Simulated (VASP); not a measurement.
# BaAlSiH (P3m1) in VASP: a series of runs

BaAlSiH is run at these levels: r2SCAN; tasks: single point.

Program: VASP 6.6.1. These are calculated values, not measurements. Logs are shortened: lines on timing, memory, paths and dates and some standing lists are left out, and cuts for length are marked.

## (1) The cell of the first run

The structure is trigonal, space group P3m1 (No. 156). The conventional cell has a = 4.261 Å, b = 4.261 Å, c = 5.173 Å, α = 90.00°, β = 90.00°, γ = 120.00°. Within 3.5 Å of Ba (site symmetry 3m) lie 3 H at 2.56 Å and 3 Si at 3.42 Å and 3 Al at 3.44 Å. Within 2.3 Å of Al (site symmetry 3m) lie 1 H at 1.71 Å. Within 3.5 Å of Si (site symmetry 3m) lie 3 Al at 2.49 Å and 3 H at 3.24 Å and 3 Ba at 3.42 Å. H (site symmetry 3m) has 1 Al at 1.71 Å within 2.3 Å.

## (2) Single point, r2SCAN

POSCAR reads:

```
BaAlSiH
1.0
    4.2607523140      0.0000000000      0.0000000000
   -2.1303761570      3.6899191988      0.0000000000
    0.0000000000      0.0000000000      5.1733389687
Ba Al Si H
1 1 1 1
Direct
    0.0000000000      0.0000000000      0.0004360000
    0.6666666667      0.3333333333      0.4652480000
    0.3333333333      0.6666666667      0.5423070000
    0.6666666667      0.3333333333      0.1349100000
```

INCAR.step1 reads:

```
SYSTEM = BaAlSiH
PREC = Accurate
ENCUT = 550
ISMEAR = 0
SIGMA = 0.01
LREAL = .False.
LASPH = .True.
NELM = 120
NBANDS = 17
GGA = PE
ALGO = Normal
EDIFF = 1E-5
LWAVE = .True.
LCHARG = .False.
GGA_COMPAT = .False.
```

INCAR.step2 reads:

```
SYSTEM = BaAlSiH
PREC = Accurate
ENCUT = 550
EDIFF = 1E-6
ISMEAR = 0
SIGMA = 0.01
LREAL = .False.
LASPH = .True.
NELM = 120
ALGO = Normal
ISIF = 2
LWAVE = .False.
LCHARG = .False.
METAGGA = R2SCAN
LMIXTAU = .True.
NBANDS = 17
ISTART = 1
GGA_COMPAT = .False.
```

KPOINTS reads:

```
Automatic mesh
0
Gamma
  5 5 3
  0 0 0
```

Potentials or basis: VASP PAW PBE potentials, release 64 (Ba_sv, Al, Si, H).

On the command line:

```bash
$ cat potpaw_PBE.64/Ba_sv/POTCAR potpaw_PBE.64/Al/POTCAR potpaw_PBE.64/Si/POTCAR potpaw_PBE.64/H/POTCAR > POTCAR
$ cp INCAR.step1 INCAR
$ mpirun -np 1 vasp_std > vasp.out
$ cp INCAR.step2 INCAR
$ mpirun -np 1 vasp_std > vasp.out
```

OUTCAR:

```text
SYSTEM = BaAlSiH
   PREC = Accurate
   ENCUT = 550
   EDIFF = 1E-6
   ISMEAR = 0
   LREAL = .False.
   LASPH = .True.
   NELM = 120
   ISIF = 2
   METAGGA = R2SCAN
   ISTART = 1

 ion  position               nearest neighbor table
   1  0.000  0.000  0.000-   4 2.56   4 2.56   4 2.56   3 3.42   3 3.42   3 3.42   2 3.44   2 3.44
                             2 3.44   2 3.70   2 3.70   2 3.70   3 3.73   3 3.73   3 3.73
   2  0.667  0.333  0.465-   4 1.71   3 2.49   3 2.49   3 2.49   1 3.44   1 3.44   1 3.44   1 3.70
                             1 3.70   1 3.70
   3  0.333  0.667  0.542-   2 2.49   2 2.49   2 2.49   1 3.42   1 3.42   1 3.42   1 3.73   1 3.73
                             1 3.73
   4  0.667  0.333  0.135-   2 1.71   1 2.56   1 2.56   1 2.56

  LATTYP: Found a hexagonal cell.
 ALAT       =     4.2607523140
 C/A-ratio  =     1.2141843945

  Lattice vectors:

 A1 = (   4.2607523140,   0.0000000000,   0.0000000000)
 A2 = (  -2.1303761570,   3.6899191988,   0.0000000000)
 A3 = (   0.0000000000,   0.0000000000,   5.1733389687)

Analysis of symmetry for initial positions (statically):
=====================================================================
 Subroutine PRICEL returns:
 Original cell was already a primitive cell.

 Routine SETGRP: Setting up the symmetry group for a
 hexagonal supercell.

 Subroutine GETGRP returns: Found  6 space group operations
 (whereof  6 operations were pure point group operations)
 out of a pool of 24 trial point group operations.

The static configuration has the point symmetry C_3v.

Analysis of symmetry for dynamics (positions and initial velocities):
=====================================================================
 Subroutine PRICEL returns:
 Original cell was already a primitive cell.

 Routine SETGRP: Setting up the symmetry group for a
 hexagonal supercell.

 Subroutine GETGRP returns: Found  6 space group operations
 (whereof  6 operations were pure point group operations)
 out of a pool of 24 trial point group operations.

The dynamic configuration has the point symmetry C_3v.

 Subroutine INISYM returns: Found  6 space group operations
 (whereof  6 operations are pure point group operations),
 and found     1 'primitive' translations

----------------------------------------------------------------------------------------

                                     Primitive cell

  volume of cell :      81.3344

  direct lattice vectors                    reciprocal lattice vectors
     4.260752314  0.000000000  0.000000000     0.234700336  0.135504322  0.000000000
    -2.130376157  3.689919199  0.000000000     0.000000000  0.271008644  0.000000000
     0.000000000  0.000000000  5.173338969     0.000000000  0.000000000  0.193298759

  length of vectors
     4.260752314  4.260751843  5.173338969     0.271008614  0.271008644  0.193298759

  position of ions in fractional coordinates (direct lattice)
     0.000000000  0.000000000  0.000436000
     0.666666667  0.333333333  0.465248000
     0.333333333  0.666666667  0.542307000
     0.666666667  0.333333333  0.134910000

  ion indices of the primitive-cell ions
   primitive index   ion index
                 1           1
                 2           2
                 3           3
                 4           4

----------------------------------------------------------------------------------------

 KPOINTS: Automatic mesh

Automatic generation of k-mesh.
 Grid dimensions read from file:
 generate k-points for:    5    5    3

 Generating k-lattice:

  Cartesian coordinates                     Fractional coordinates (reciprocal lattice)
     0.046940067  0.027100864  0.000000000     0.200000000  0.000000000  0.000000000
     0.000000000  0.054201729  0.000000000     0.000000000  0.200000000  0.000000000
     0.000000000  0.000000000  0.064432920     0.000000000  0.000000000  0.333333333

  Length of vectors
     0.054201723  0.054201729  0.064432920

  Shift w.r.t. Gamma in fractional coordinates (k-lattice)
     0.000000000  0.000000000  0.000000000

 Subroutine IBZKPT returns following result:
 ===========================================

 Found     12 irreducible k-points:

 Following reciprocal coordinates:
            Coordinates               Weight
  0.000000  0.000000  0.000000      1.000000
  0.200000  0.000000  0.000000      6.000000
  0.400000  0.000000  0.000000      6.000000
  0.200000  0.200000  0.000000      6.000000
  0.400000  0.200000  0.000000      6.000000
  0.000000  0.000000  0.333333      2.000000
  0.200000  0.000000  0.333333      6.000000
  0.000000  0.200000  0.333333      6.000000
  0.400000  0.000000  0.333333      6.000000
  0.000000  0.400000  0.333333      6.000000
  0.200000  0.200000  0.333333     12.000000
  0.400000  0.200000  0.333333     12.000000
   k-points           NKPTS =     12   k-points in BZ     NKDIM =     12   number of bands    NBANDS=     17
   number of dos      NEDOS =    301   number of ions     NIONS =      4
   total plane-waves  NPLWV =  51840
   dimension x,y,z NGX =    36 NGY =   36 NGZ =   40
   dimension x,y,z NGXF=    72 NGYF=   72 NGZF=   80
   ions per type =               1   1   1   1
   NGX,Y,Z   is equivalent  to a cutoff of  14.05, 14.05, 12.85 a.u.
   NGXF,Y,Z  is equivalent  to a cutoff of  28.09, 28.09, 25.71 a.u.
 SYSTEM =  BaAlSiH
   PREC   = accura    normal or accurate (medium, high low for compatibility)
   ISTART =      1    job   : 0-new  1-cont  2-samecut
   ICHARG =      0    charge: 1-file 2-atom 10-const
   ISPIN  =      1    spin polarized calculation?
   LNONCOLLINEAR =      F non collinear calculations
   LSORBIT =      F    spin-orbit coupling
   LASPH  =      T    aspherical Exc in radial PAW
   ENCUT  =  550.0 eV  40.42 Ry    6.36 a.u.   8.15  8.15  9.89*2*pi/ulx,y,z
   NELM   =    120;   NELMIN=  2; NELMDL=  0     # of ELM steps
   EDIFF  = 0.1E-05   stopping-criterion for ELM
   LREAL  =      F    real-space projection
   EDIFFG = 0.1E-04   stopping-criterion for IOM
   NSW    =      0    number of steps for IOM
   IBRION =     -1    ionic relax: 0-MD 1-quasi-New 2-CG
   NFREE  =      0    steps in history (QN), initial steepest desc. (CG)
   ISIF   =      2    stress and relaxation
   ISYM   =      2    0-nonsym 1-usesym 2-fastsym
   POTIM  = 0.5000    time-step for ionic-motion
   TEBEG  =    0.0;   TEEND  =   0.0 temperature during run
   PSTRESS=    0.0 pullay stress
   NELECT =      18.0000    total number of electrons
   NUPDOWN=      -1.0000    fix difference up-down
   EMIN   =  10.00;   EMAX   =-10.00  energy-range for DOS
   EFERMI =   0.00;   METHOD = LEGACY
   ISMEAR =     0;   SIGMA  =   0.01  broadening in eV -4-tet -1-fermi 0-gaus
   EFERMI_NEDOS =   21; number of points for ismear=-14 and -15
   IALGO  =     38    algorithm
   IMIX   =      4    mixing-type and parameters
     AMIX     =   0.40;   BMIX     =  1.00
     AMIX_MAG =   1.60;   BMIX_MAG =  1.00
  volume/ion in A,a.u.               =      20.33       137.22
  Fermi-wavevector in a.u.,A,eV,Ry     =   0.990241  1.871284 13.341568  0.980578
  Thomas-Fermi vector in A             =   2.121897
   LORBIT       =      0    0 simple, 1 ext, 2 COOP (PROOUT), +10 PAW based schemes
   METAGGA = R2SCAN    functional components
   LHFCALC =     F    Hartree Fock is set to
   AEXX    =    0.0000 exact exchange contribution
   IVDW    =     0    specifies the selected vdW correction
   LEPSILON=     F    determine dielectric tensor
   LRPA    =     F    only Hartree local field effects (RPA)
 non-spin polarized calculation
 Gauss-broadening in eV      SIGMA  =   0.01
  energy-cutoff  :      550.00
  volume of cell :       81.33
 maximum number of plane-waves:      2395
 NGX is ok and might be reduce to    36
   NGX = 17   NGY = 17   NGZ = 19

 number of electron      18.0000001 magnetization

 Free energy of the ion-electron system (eV)
  ---------------------------------------------------
  ext. energy  EPLUGINS =         0.00000000
  ---------------------------------------------------
  free energy    TOTEN  =       -47.44164528 eV

  energy without entropy =      -47.44164528  energy(sigma->0) =      -47.44164528

 E-fermi :   3.7975     XC(G=0):  -9.7481

 val. band max:        3.7149154551   @ k =   0.0000   0.0000   0.3333
 cond. band min:       5.0404435419   @ k =   0.4000   0.0000   0.0000
 fundamental gap:      1.3255280868
 Fermi energy:         3.7974878058

 k-point     1 :       0.0000    0.0000    0.0000
  band No.  band energies     occupation
      1     -24.2081      2.00000
      2      -9.2156      2.00000
      3      -8.7859      2.00000
      4      -8.7859      2.00000
      5      -5.3508      2.00000
      6      -0.3982      2.00000
[... 9 lines left out ...]
     16       8.9363      0.00000
     17       9.0968      0.00000

 k-point     2 :       0.2000    0.0000    0.0000
  band No.  band energies     occupation
      1     -24.1866      2.00000
      2      -9.1728      2.00000
      3      -9.0947      2.00000
      4      -8.8390      2.00000
      5      -4.8205      2.00000
      6      -0.6638      2.00000
[... 9 lines left out ...]
     16       9.9189      0.00000
     17       9.9786      0.00000

 k-point     3 :       0.4000    0.0000    0.0000
  band No.  band energies     occupation
      1     -24.1514      2.00000
      2      -9.5519      2.00000
      3      -9.0550      2.00000
      4      -8.9227      2.00000
      5      -3.6190      2.00000
      6      -1.7266      2.00000
[... 9 lines left out ...]
     16      12.0522      0.00000
     17      12.7589      0.00000

 k-point     4 :       0.2000    0.2000    0.0000
  band No.  band energies     occupation
      1     -24.1582      2.00000
      2      -9.4033      2.00000
      3      -9.0769      2.00000
      4      -8.9899      2.00000
      5      -3.9595      2.00000
      6      -1.2433      2.00000
[... 9 lines left out ...]
     16      10.4049      0.00000
     17      11.9234      0.00000

 k-point     5 :       0.4000    0.2000    0.0000
  band No.  band energies     occupation
      1     -24.1405      2.00000
      2      -9.5248      2.00000
      3      -9.1281      2.00000
      4      -9.0255      2.00000
      5      -3.0085      2.00000
      6      -1.9840      2.00000
[... 9 lines left out ...]
     16      12.2013      0.00000
     17      12.4675      0.00000

 k-point     6 :       0.0000    0.0000    0.3333
  band No.  band energies     occupation
      1     -24.2051      2.00000
      2      -9.4476      2.00000
      3      -8.7790      2.00000
      4      -8.7790      2.00000
      5      -4.6500      2.00000
      6      -1.1933      2.00000
[... 9 lines left out ...]
     16      11.4662      0.00000
     17      11.5701      0.00000

 k-point     7 :       0.2000    0.0000    0.3333
  band No.  band energies     occupation
      1     -24.1839      2.00000
      2      -9.3488      2.00000
      3      -9.0719      2.00000
      4      -8.8305      2.00000
      5      -4.3885      2.00000
      6      -0.8988      2.00000
[... 9 lines left out ...]
     16      10.3163      0.00000
     17      10.8044      0.00000

 k-point     8 :       0.0000    0.2000    0.3333
  band No.  band energies     occupation
      1     -24.1839      2.00000
      2      -9.3540      2.00000
      3      -9.0670      2.00000
      4      -8.8307      2.00000
      5      -4.3623      2.00000
      6      -1.0637      2.00000
[... 9 lines left out ...]
     16      10.0631      0.00000
     17      11.3551      0.00000

 k-point     9 :       0.4000    0.0000    0.3333
  band No.  band energies     occupation
      1     -24.1492      2.00000
      2      -9.4992      2.00000
      3      -9.1677      2.00000
      4      -8.9118      2.00000
      5      -3.7855      2.00000
      6      -1.2647      2.00000
[... 9 lines left out ...]
     16      11.1376      0.00000
     17      11.5267      0.00000

 k-point    10 :       0.0000    0.4000    0.3333
  band No.  band energies     occupation
      1     -24.1492      2.00000
      2      -9.5055      2.00000
      3      -9.1618      2.00000
      4      -8.9119      2.00000
      5      -3.6964      2.00000
      6      -1.6258      2.00000
[... 9 lines left out ...]
     16      11.5271      0.00000
     17      11.9374      0.00000

 k-point    11 :       0.2000    0.2000    0.3333
  band No.  band energies     occupation
      1     -24.1559      2.00000
      2      -9.3649      2.00000
      3      -9.1956      2.00000
      4      -8.9749      2.00000
      5      -3.8908      2.00000
      6      -1.1834      2.00000
[... 9 lines left out ...]
     16      11.0822      0.00000
     17      11.8719      0.00000

 k-point    12 :       0.4000    0.2000    0.3333
  band No.  band energies     occupation
      1     -24.1384      2.00000
      2      -9.4801      2.00000
      3      -9.1181      2.00000
      4      -9.1002      2.00000
      5      -3.3158      2.00000
      6      -1.9207      2.00000
[... 9 lines left out ...]
     16      10.9847      0.00000
     17      11.5265      0.00000

------------------------ aborting loop because EDIFF is reached ----------------------------------------

  FORCE on cell =-STRESS in cart. coord.  units (eV):
  Direction    XX          YY          ZZ          XY          YZ          ZX
  --------------------------------------------------------------------------------------
  -------------------------------------------------------------------------------------
  Total        1.6522773      1.6522768      1.2185267      0.0000000      0.0000000      0.0000000
  in kB       32.5476351     32.5476255     24.0033326      0.0000000      0.0000000      0.0000000
  external PRESSURE =      29.6995311 kB  Pullay stress =       0.0000000 kB

 VOLUME and BASIS-vectors are now :
 -----------------------------------------------------------------------------
  energy-cutoff  :      550.00
  volume of cell :       81.33
      direct lattice vectors                 reciprocal lattice vectors
     4.260752314  0.000000000  0.000000000     0.234700336  0.135504322  0.000000000
    -2.130376157  3.689919199  0.000000000     0.000000000  0.271008644  0.000000000
     0.000000000  0.000000000  5.173338969     0.000000000  0.000000000  0.193298759

 POSITION                                       TOTAL-FORCE (eV/Angst)
 -----------------------------------------------------------------------------------
      0.00000      0.00000      0.00226        -0.000000      0.000000      0.039637
      2.13038      1.22997      2.40689         0.000000     -0.000000      0.014855
     -0.00000      2.45995      2.80554         0.000000     -0.000000     -0.019984
      2.13038      1.22997      0.69794        -0.000000     -0.000000     -0.034508
 -----------------------------------------------------------------------------------
    total drift:                               -0.000000     -0.000002      0.005883

  FREE ENERGIE OF THE ION-ELECTRON SYSTEM (eV)
  ---------------------------------------------------
  free  energy   TOTEN  =       -47.4416452819 eV

  energy  without entropy=      -47.4416452819  energy(sigma->0) =      -47.44164528
```

Run time: 66 s. Hardware: 1 thread of Intel Xeon 8259CL, shared host; peak memory 0.24 GiB.

What came out:

| Property | Result |
| --- | --- |
| Free energy | -47.4416 eV |
| Pressure | 3.0 GPa |
| Largest force | 0.040 eV/Å |
| Band gap on the k mesh | 1.33 eV (least direct gap 1.68 eV) |

Forces in eV/Å, atoms in the order of the input:
```
Ba   0.000  0.000  0.040
Al   0.000  0.000  0.015
Si   0.000  0.000 -0.020
H    0.000  0.000 -0.035
```

Caveat: the PAW data sets were made with another functional, which shifts forces and pressure a little; spin-orbit coupling is left out, which moves the levels of the heavy elements. A k mesh can miss the band edges.

## (3) Single point, r2SCAN

This run uses another cell than the first one, of 20.98 Å³/atom.

POSCAR reads:

```
BaAlSiH
1.0
    4.3051383450      0.0000000000      0.0000000000
   -2.1525691725      3.7283586235      0.0000000000
    0.0000000000      0.0000000000      5.2272317948
Ba Al Si H
1 1 1 1
Direct
    0.0000000000      0.0000000000      0.0004360000
    0.6666666667      0.3333333333      0.4652480000
    0.3333333333      0.6666666667      0.5423070000
    0.6666666667      0.3333333333      0.1349100000
```

INCAR.step1 reads:

```
SYSTEM = BaAlSiH
PREC = Accurate ; ENCUT = 550
ISMEAR = 0 ; SIGMA = 0.01
LREAL = .False. ; LASPH = .True.
NELM = 120 ; NBANDS = 17
GGA = PE ; ALGO = Normal
EDIFF = 1E-5 ; LWAVE = .True.
LCHARG = .False. ; GGA_COMPAT = .False.
```

INCAR.step2 reads:

```
SYSTEM = BaAlSiH
PREC = Accurate ; ENCUT = 550
EDIFF = 1E-6 ; ISMEAR = 0
SIGMA = 0.01 ; LREAL = .False.
LASPH = .True. ; NELM = 120
ALGO = Normal ; ISIF = 2
LWAVE = .False. ; LCHARG = .False.
METAGGA = R2SCAN ; LMIXTAU = .True.
NBANDS = 17 ; ISTART = 1
GGA_COMPAT = .False.
```

KPOINTS is that of step 2.

Potentials or basis: VASP PAW PBE potentials, release 64 (Ba_sv, Al, Si, H).

On the command line:

```bash
$ cat potpaw_PBE.64/Ba_sv/POTCAR potpaw_PBE.64/Al/POTCAR potpaw_PBE.64/Si/POTCAR potpaw_PBE.64/H/POTCAR > POTCAR
$ cp INCAR.step1 INCAR
$ mpirun -np 1 vasp_std > vasp.out
$ cp INCAR.step2 INCAR
$ mpirun -np 1 vasp_std > vasp.out
```

Run time: 64 s. Hardware: 1 thread of Intel Xeon 8259CL, shared host; peak memory 0.24 GiB.

Results (log left out):

```
Free energy            : -47.4728 eV
Pressure               : 0.9 GPa
Largest force          : 0.056 eV/Å
Band gap on the k mesh : 1.32 eV (least direct gap 1.64 eV)
```

Forces on the atoms (eV/Å):
```
Ba   0.000  0.000  0.034
Al   0.000  0.000 -0.056
Si   0.000  0.000 -0.020
H    0.000  0.000  0.042
```

Stress tensor (GPa, compression positive):
```
1.05 0.00 0.00
0.00 1.05 0.00
0.00 0.00 0.73
```

Levels at points of the mesh, in eV from the valence-band top:
```csv
k point,band 6,band 7,band 8,band 9,band 10,band 11,band 12,band 13
"(0.00, 0.00, 0.00)",-4.09,-0.53,-0.25,-0.25,1.94,3.69,3.69,4.75
```

Caveat: the PAW data sets were made with another functional, which shifts forces and pressure a little; spin-orbit coupling is left out, which moves the levels of the heavy elements. A k mesh can miss the band edges.

(Continued in part 2 of 2.)
